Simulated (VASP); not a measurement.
# LaBi (Fm-3m) in VASP: further runs

LaBi is run at these levels: PBEsol; tasks: single point.

Everything below comes from runs of VASP 6.6.1. Logs are shortened: lines on timing, memory, paths and dates and some standing lists are left out, and cuts for length are marked.

## 1. The cell of the first run

It takes space group Fm-3m (No. 225, cubic). Conventional cell: a = 6.385 Å, b = 6.385 Å, c = 6.385 Å, α = 90.00°, β = 90.00°, γ = 90.00°. Within 4.2 Å of La (site symmetry m-3m) lie 6 Bi at 3.19 Å. Bi (site symmetry m-3m) has 6 La at 3.19 Å within 4.2 Å.

## 2. Single point, PBEsol

INCAR reads:

```
SYSTEM = LaBi
ALGO = Normal
EDIFF = 1E-6
ENCUT = 520
GGA = PS
ISIF = 2
ISMEAR = -1
LASPH = .True.
LCHARG = .True.
LELF = .True.
LREAL = .False.
LVHAR = .True.
LWAVE = .False.
NBANDS = 20
NELM = 80
PREC = Accurate
SIGMA = 0.05
```

KPOINTS reads:

```
k-points
0
Gamma
  8 8 8
  0 0 0
```

POSCAR reads:

```
LaBi
1.0
    0.0000000000      3.1925228221      3.1925228221
    3.1925228221      0.0000000000      3.1925228221
    3.1925228221      3.1925228221      0.0000000000
La Bi
1 1
Direct
    0.0000000000      0.0000000000      0.0000000000
    0.5000000000      0.5000000000      0.5000000000
```

Potentials or basis: VASP PAW PBE potentials, release 64 (La, Bi_d).

On the command line:

```console
cat potpaw_PBE.64/La/POTCAR potpaw_PBE.64/Bi_d/POTCAR > POTCAR
mpirun -np 1 vasp_std > vasp.out
```

OUTCAR:

```text
SYSTEM = LaBi
   EDIFF = 1E-6
   ENCUT = 520
   GGA = PS
   ISIF = 2
   ISMEAR = -1
   LASPH = .True.
   LREAL = .False.
   NELM = 80
   PREC = Accurate

 ion  position               nearest neighbor table
   1  0.000  0.000  0.000-   2 3.19   2 3.19   2 3.19   2 3.19   2 3.19   2 3.19
   2  0.500  0.500  0.500-   1 3.19   1 3.19   1 3.19   1 3.19   1 3.19   1 3.19

  LATTYP: Found a face centered cubic cell.
 ALAT       =     6.3850456442

  Lattice vectors:

 A1 = (   0.0000000000,   3.1925228221,   3.1925228221)
 A2 = (   3.1925228221,   0.0000000000,   3.1925228221)
 A3 = (   3.1925228221,   3.1925228221,   0.0000000000)

Analysis of symmetry for initial positions (statically):
=====================================================================
 Subroutine PRICEL returns:
 Original cell was already a primitive cell.

 Routine SETGRP: Setting up the symmetry group for a
 face centered cubic supercell.

 Subroutine GETGRP returns: Found 48 space group operations
 (whereof 48 operations were pure point group operations)
 out of a pool of 48 trial point group operations.

The static configuration has the point symmetry O_h .

Analysis of symmetry for dynamics (positions and initial velocities):
=====================================================================
 Subroutine PRICEL returns:
 Original cell was already a primitive cell.

 Routine SETGRP: Setting up the symmetry group for a
 face centered cubic supercell.

 Subroutine GETGRP returns: Found 48 space group operations
 (whereof 48 operations were pure point group operations)
 out of a pool of 48 trial point group operations.

The dynamic configuration has the point symmetry O_h .

 Subroutine INISYM returns: Found 48 space group operations
 (whereof 48 operations are pure point group operations),
 and found     1 'primitive' translations

----------------------------------------------------------------------------------------

                                     Primitive cell

  volume of cell :      65.0777

  direct lattice vectors                    reciprocal lattice vectors
     0.000000000  3.192522822  3.192522822    -0.156615952  0.156615952  0.156615952
     3.192522822  0.000000000  3.192522822     0.156615952 -0.156615952  0.156615952
     3.192522822  3.192522822  0.000000000     0.156615952  0.156615952 -0.156615952

  length of vectors
     4.514909073  4.514909073  4.514909073     0.271266786  0.271266786  0.271266786

  position of ions in fractional coordinates (direct lattice)
     0.000000000  0.000000000  0.000000000
     0.500000000  0.500000000  0.500000000

  ion indices of the primitive-cell ions
   primitive index   ion index
                 1           1
                 2           2

----------------------------------------------------------------------------------------

 KPOINTS: k-points

Automatic generation of k-mesh.
 Grid dimensions read from file:
 generate k-points for:    8    8    8

 Generating k-lattice:

  Cartesian coordinates                     Fractional coordinates (reciprocal lattice)
    -0.019576994  0.019576994  0.019576994     0.125000000  0.000000000  0.000000000
     0.019576994 -0.019576994  0.019576994     0.000000000  0.125000000  0.000000000
     0.019576994  0.019576994 -0.019576994     0.000000000  0.000000000  0.125000000

  Length of vectors
     0.033908348  0.033908348  0.033908348

  Shift w.r.t. Gamma in fractional coordinates (k-lattice)
     0.000000000  0.000000000  0.000000000

 Subroutine IBZKPT returns following result:
 ===========================================

 Found     29 irreducible k-points:

 Following reciprocal coordinates:
            Coordinates               Weight
  0.000000  0.000000  0.000000      1.000000
  0.125000  0.000000  0.000000      8.000000
  0.250000  0.000000  0.000000      8.000000
  0.375000  0.000000  0.000000      8.000000
  0.500000  0.000000  0.000000      4.000000
  0.125000  0.125000  0.000000      6.000000
[... 16 lines left out ...]
  0.500000  0.250000  0.125000     48.000000
 -0.375000  0.250000  0.125000     24.000000
 [... further k-points ...]
   k-points           NKPTS =     29   k-points in BZ     NKDIM =     29   number of bands    NBANDS=     20
   number of dos      NEDOS =    301   number of ions     NIONS =      2
   total plane-waves  NPLWV =  46656
   dimension x,y,z NGX =    36 NGY =   36 NGZ =   36
   dimension x,y,z NGXF=    72 NGYF=   72 NGZF=   72
   ions per type =               1   1
   NGX,Y,Z   is equivalent  to a cutoff of  13.26, 13.26, 13.26 a.u.
   NGXF,Y,Z  is equivalent  to a cutoff of  26.51, 26.51, 26.51 a.u.
 SYSTEM =  LaBi
   PREC   = accura    normal or accurate (medium, high low for compatibility)
   ISTART =      0    job   : 0-new  1-cont  2-samecut
   ICHARG =      2    charge: 1-file 2-atom 10-const
   ISPIN  =      1    spin polarized calculation?
   LNONCOLLINEAR =      F non collinear calculations
   LSORBIT =      F    spin-orbit coupling
   LASPH  =      T    aspherical Exc in radial PAW
   ENCUT  =  520.0 eV  38.22 Ry    6.18 a.u.   8.39  8.39  8.39*2*pi/ulx,y,z
   NELM   =     80;   NELMIN=  2; NELMDL= -5     # of ELM steps
   EDIFF  = 0.1E-05   stopping-criterion for ELM
   LREAL  =      F    real-space projection
   EDIFFG = 0.1E-04   stopping-criterion for IOM
   NSW    =      0    number of steps for IOM
   IBRION =     -1    ionic relax: 0-MD 1-quasi-New 2-CG
   NFREE  =      0    steps in history (QN), initial steepest desc. (CG)
   ISIF   =      2    stress and relaxation
   ISYM   =      2    0-nonsym 1-usesym 2-fastsym
   POTIM  = 0.5000    time-step for ionic-motion
   TEBEG  =    0.0;   TEEND  =   0.0 temperature during run
   PSTRESS=    0.0 pullay stress
   NELECT =      26.0000    total number of electrons
   NUPDOWN=      -1.0000    fix difference up-down
   EMIN   =  10.00;   EMAX   =-10.00  energy-range for DOS
   EFERMI =   0.00;   METHOD = LEGACY
   ISMEAR =    -1;   SIGMA  =   0.05  broadening in eV -4-tet -1-fermi 0-gaus
   EFERMI_NEDOS =   21; number of points for ismear=-14 and -15
   IALGO  =     38    algorithm
   IMIX   =      4    mixing-type and parameters
     AMIX     =   0.40;   BMIX     =  1.00
     AMIX_MAG =   1.60;   BMIX_MAG =  1.00
  volume/ion in A,a.u.               =      32.54       219.58
  Fermi-wavevector in a.u.,A,eV,Ry     =   1.205744  2.278527 19.780418  1.453820
  Thomas-Fermi vector in A             =   2.341432
   LORBIT       =      0    0 simple, 1 ext, 2 COOP (PROOUT), +10 PAW based schemes
   GGA     = PS    functional components
   LHFCALC =     F    Hartree Fock is set to
   AEXX    =    0.0000 exact exchange contribution
   IVDW    =     0    specifies the selected vdW correction
   LEPSILON=     F    determine dielectric tensor
   LRPA    =     F    only Hartree local field effects (RPA)
 non-spin polarized calculation
  energy-cutoff  :      520.00
  volume of cell :       65.08
 maximum number of plane-waves:      1807
 NGX is ok and might be reduce to    36
   NGX = 17   NGY = 17   NGZ = 17

 number of electron      26.0000004 magnetization

 Free energy of the ion-electron system (eV)
  ---------------------------------------------------
  ext. energy  EPLUGINS =         0.00000000
  ---------------------------------------------------
  free energy    TOTEN  =       -11.70254474 eV

  energy without entropy =      -11.70011013  energy(sigma->0) =      -11.70132744

 E-fermi :   7.6167     XC(G=0): -10.0983

 val. band max:        7.6081251595   @ k =   0.1250   0.1250   0.0000
 cond. band min:       7.8115037975   @ k =   0.2500   0.2500   0.0000
 fundamental gap:      0.2033786380
 Fermi energy:         7.6166903794

 k-point     1 :       0.0000    0.0000    0.0000
  band No.  band energies     occupation
      1     -24.7842      2.00000
      2     -14.0694      2.00000
      3     -14.0694      2.00000
      4     -14.0033      2.00000
      5     -14.0033      2.00000
      6     -14.0033      2.00000
[... 12 lines left out ...]
     19       9.8365      0.00000
     20      10.1940      0.00000

 k-point     2 :       0.1250    0.0000    0.0000
  band No.  band energies     occupation
      1     -24.7803      2.00000
      2     -14.0735      2.00000
      3     -14.0735      2.00000
      4     -14.0032      2.00000
      5     -14.0020      2.00000
      6     -14.0020      2.00000
[... 12 lines left out ...]
     19       9.9788      0.00000
     20      10.1998      0.00000

 k-point     3 :       0.2500    0.0000    0.0000
  band No.  band energies     occupation
      1     -24.7709      2.00000
      2     -14.0836      2.00000
      3     -14.0836      2.00000
      4     -14.0033      2.00000
      5     -13.9988      2.00000
      6     -13.9988      2.00000
[... 12 lines left out ...]
     19      10.0714      0.00000
     20      10.2020      0.00000

 k-point     4 :       0.3750    0.0000    0.0000
  band No.  band energies     occupation
      1     -24.7614      2.00000
      2     -14.0940      2.00000
      3     -14.0940      2.00000
      4     -14.0035      2.00000
      5     -13.9952      2.00000
      6     -13.9952      2.00000
[... 12 lines left out ...]
     19      10.1442      0.00000
     20      10.2072      0.00000

 k-point     5 :       0.5000    0.0000    0.0000
  band No.  band energies     occupation
      1     -24.7575      2.00000
      2     -14.0984      2.00000
      3     -14.0984      2.00000
      4     -14.0037      2.00000
      5     -13.9937      2.00000
      6     -13.9937      2.00000
[... 12 lines left out ...]
     19      10.1648      0.00000
     20      10.2094      0.00000
[... 353 lines left out ...]
      6     -13.9862      2.00000
[... 12 lines left out ...]
     19      10.1516      0.00000
     20      10.6187      0.00000

 k-point    22 :       0.3750    0.2500    0.1250
  band No.  band energies     occupation
      1     -24.7650      2.00000
      2     -14.0895      2.00000
      3     -14.0720      2.00000
      4     -14.0041      2.00000
      5     -13.9958      2.00000
      6     -13.9955      2.00000
[... 12 lines left out ...]
     19      10.0985      0.00000
     20      10.2148      0.00000

 k-point    23 :       0.5000    0.2500    0.1250
  band No.  band energies     occupation
      1     -24.7582      2.00000
      2     -14.0909      2.00000
      3     -14.0741      2.00000
      4     -14.0022      2.00000
      5     -13.9952      2.00000
      6     -13.9922      2.00000
[... 12 lines left out ...]
     19      10.1410      0.00000
     20      10.1871      0.00000

 k-point    24 :      -0.3750    0.2500    0.1250
  band No.  band energies     occupation
      1     -24.7553      2.00000
      2     -14.0912      2.00000
      3     -14.0752      2.00000
      4     -14.0005      2.00000
      5     -13.9959      2.00000
      6     -13.9908      2.00000
[... 12 lines left out ...]
     19      10.1542      0.00000
     20      10.1756      0.00000

 [... further k-points ...]
[... 5 lines left out ...]
  --------------------------------------------------------------------------------------
  -------------------------------------------------------------------------------------
  Total        1.9872426      1.9872426      1.9872426      0.0000000      0.0000000      0.0000000
  in kB       48.9248425     48.9248425     48.9248425      0.0000000      0.0000000      0.0000000
  external PRESSURE =      48.9248425 kB  Pullay stress =       0.0000000 kB

 VOLUME and BASIS-vectors are now :
 -----------------------------------------------------------------------------
  energy-cutoff  :      520.00
  volume of cell :       65.08
      direct lattice vectors                 reciprocal lattice vectors
     0.000000000  3.192522822  3.192522822    -0.156615952  0.156615952  0.156615952
     3.192522822  0.000000000  3.192522822     0.156615952 -0.156615952  0.156615952
     3.192522822  3.192522822  0.000000000     0.156615952  0.156615952 -0.156615952

 POSITION                                       TOTAL-FORCE (eV/Angst)
 -----------------------------------------------------------------------------------
      0.00000      0.00000      0.00000         0.000000      0.000000     -0.000000
      3.19252      3.19252      3.19252        -0.000000     -0.000000      0.000000
 -----------------------------------------------------------------------------------
    total drift:                                0.000000      0.000000      0.000000

  FREE ENERGIE OF THE ION-ELECTRON SYSTEM (eV)
  ---------------------------------------------------
  free  energy   TOTEN  =       -11.7025447438 eV

  energy  without entropy=      -11.7001101334  energy(sigma->0) =      -11.70132744
```

Wall time 42 s (1 thread of Intel Xeon Platinum 8259CL at 2.50GHz (Skylake/Cascade Lake), shared host); peak memory 0.23 GiB.

Results:

| Item | Value |
| --- | --- |
| Free energy | -11.7025 eV |
| Pressure | 4.9 GPa |
| Band gap on the k mesh | zero (band 13 reaches 7.98 eV, above the bottom of band 14 at 7.38 eV) |

Caveat: the PAW data sets were made with another functional, which shifts forces and pressure a little; spin-orbit coupling is left out, which moves the levels of the heavy elements.

## 3. Single point, PBEsol

This run uses another cell than the first one, of 33.95 Å³/atom, 1.043 times its volume.

INCAR reads:

```
SYSTEM = LaBi
PREC = Accurate ; ENCUT = 520
EDIFF = 1E-7 ; ISMEAR = -1
SIGMA = 0.05 ; LREAL = .False.
LASPH = .True. ; NELM = 100
ALGO = Normal ; ISIF = 2
LWAVE = .False. ; LCHARG = .False.
GGA = PS ; NBANDS = 20
```

KPOINTS reads:

```
regular mesh
0
Gamma
  8 8 8
  0 0 0
```

POSCAR reads:

```
LaBi
1.0
    0.0000000000      3.2381364536      3.2381364536
    3.2381364536      0.0000000000      3.2381364536
    3.2381364536      3.2381364536      0.0000000000
La Bi
1 1
Direct
    0.0000000000      0.0000000000      0.0000000000
    0.5000000000      0.5000000000      0.5000000000
```

Potentials or basis: VASP PAW PBE potentials, release 64 (La, Bi_d).

On the command line:

```console
cat potpaw_PBE.64/La/POTCAR potpaw_PBE.64/Bi_d/POTCAR > POTCAR
mpirun -np 1 vasp_std > vasp.out
```

It took 45 s on 1 thread of Intel Xeon Platinum 8259CL at 2.50GHz (Skylake/Cascade Lake), shared host; peak memory 0.23 GiB.

The run converged. Its results:

* Free energy: -11.7636 eV
* Pressure: 2.0 GPa
* Band gap on the k mesh: zero (band 13 reaches 7.51 eV, above the bottom of band 14 at 6.97 eV)

Levels at points of the mesh, in eV from the Fermi level:
| k point | band 11 | band 12 | band 13 | band 14 | band 15 | band 16 |
| --- | --- | --- | --- | --- | --- | --- |
| (0.00, 0.00, 0.00) | 0.34 | 0.34 | 0.34 | 1.24 | 1.24 | 1.24 |
| (0.50, 0.00, 0.00) | -3.40 | -1.70 | -1.70 | 1.87 | 2.14 | 2.14 |
| (0.50, 0.50, 0.00) | -1.56 | -0.32 | -0.20 | -0.20 | 2.18 | 2.22 |

Caveat: the PAW data sets were made with another functional, which shifts forces and pressure a little; spin-orbit coupling is left out, which moves the levels of the heavy elements.

## 4. Single point, PBEsol

This run uses another cell than the first one, of 35.37 Å³/atom, 1.087 times its volume.

INCAR reads:

```
SYSTEM = LaBi
PREC     = Accurate       ! precision mode
ENCUT    = 520            ! plane-wave cutoff, eV
EDIFF    = 1E-6           ! SCF threshold, eV
ISMEAR   = -1             ! smearing method
SIGMA    = 0.05           ! smearing width, eV
LREAL    = .False.        ! projectors in reciprocal space
LASPH    = .True.         ! aspherical terms in the spheres
NELM     = 100            ! most SCF steps
ALGO     = Normal         ! electronic algorithm
ISIF     = 2              ! what is computed and relaxed
LWAVE    = .False.        ! write WAVECAR
LCHARG   = .False.        ! write CHGCAR
GGA      = PS             ! functional
NBANDS   = 20             ! bands
```

KPOINTS reads:

```
Automatic mesh
0
Gamma
  8 8 8
  0 0 0
```

POSCAR reads:

```
LaBi
1.0
    0.0000000000      3.2825000000      3.2825000000
    3.2825000000      0.0000000000      3.2825000000
    3.2825000000      3.2825000000      0.0000000000
La Bi
1 1
Direct
    0.0000000000      0.0000000000      0.0000000000
    0.5000000000      0.5000000000      0.5000000000
```

On the command line:

```console
cat potpaw_PBE.64/La/POTCAR potpaw_PBE.64/Bi_d/POTCAR > POTCAR
mpirun -np 1 vasp_std > vasp.out
```

Run time: 38 s. Hardware: 1 thread of Intel Xeon Platinum 8259CL at 2.50GHz (Skylake/Cascade Lake), shared host; peak memory 0.24 GiB.

It converged, with:

| Property | Result |
| --- | --- |
| Free energy | -11.7789 eV |
| Pressure | -0.3 GPa |
| Band gap on the k mesh | zero (band 13 reaches 7.08 eV, above the bottom of band 14 at 6.53 eV) |

Levels at points of the mesh, in eV from the Fermi level:
```csv
k point,band 10,band 11,band 12,band 13,band 14,band 15,band 16,band 17
"(0.00, 0.00, 0.00)",-10.47,0.31,0.31,0.31,1.24,1.24,1.24,1.88
"(0.50, 0.00, 0.00)",-9.41,-3.29,-1.62,-1.62,1.78,2.02,2.02,2.20
"(0.50, 0.50, 0.00)",-10.04,-1.58,-0.24,-0.24,-0.24,2.06,2.09,2.13
```

Caveat: the PAW data sets were made with another functional, which shifts forces and pressure a little; spin-orbit coupling is left out, which moves the levels of the heavy elements.

[end of part 1 of 2]
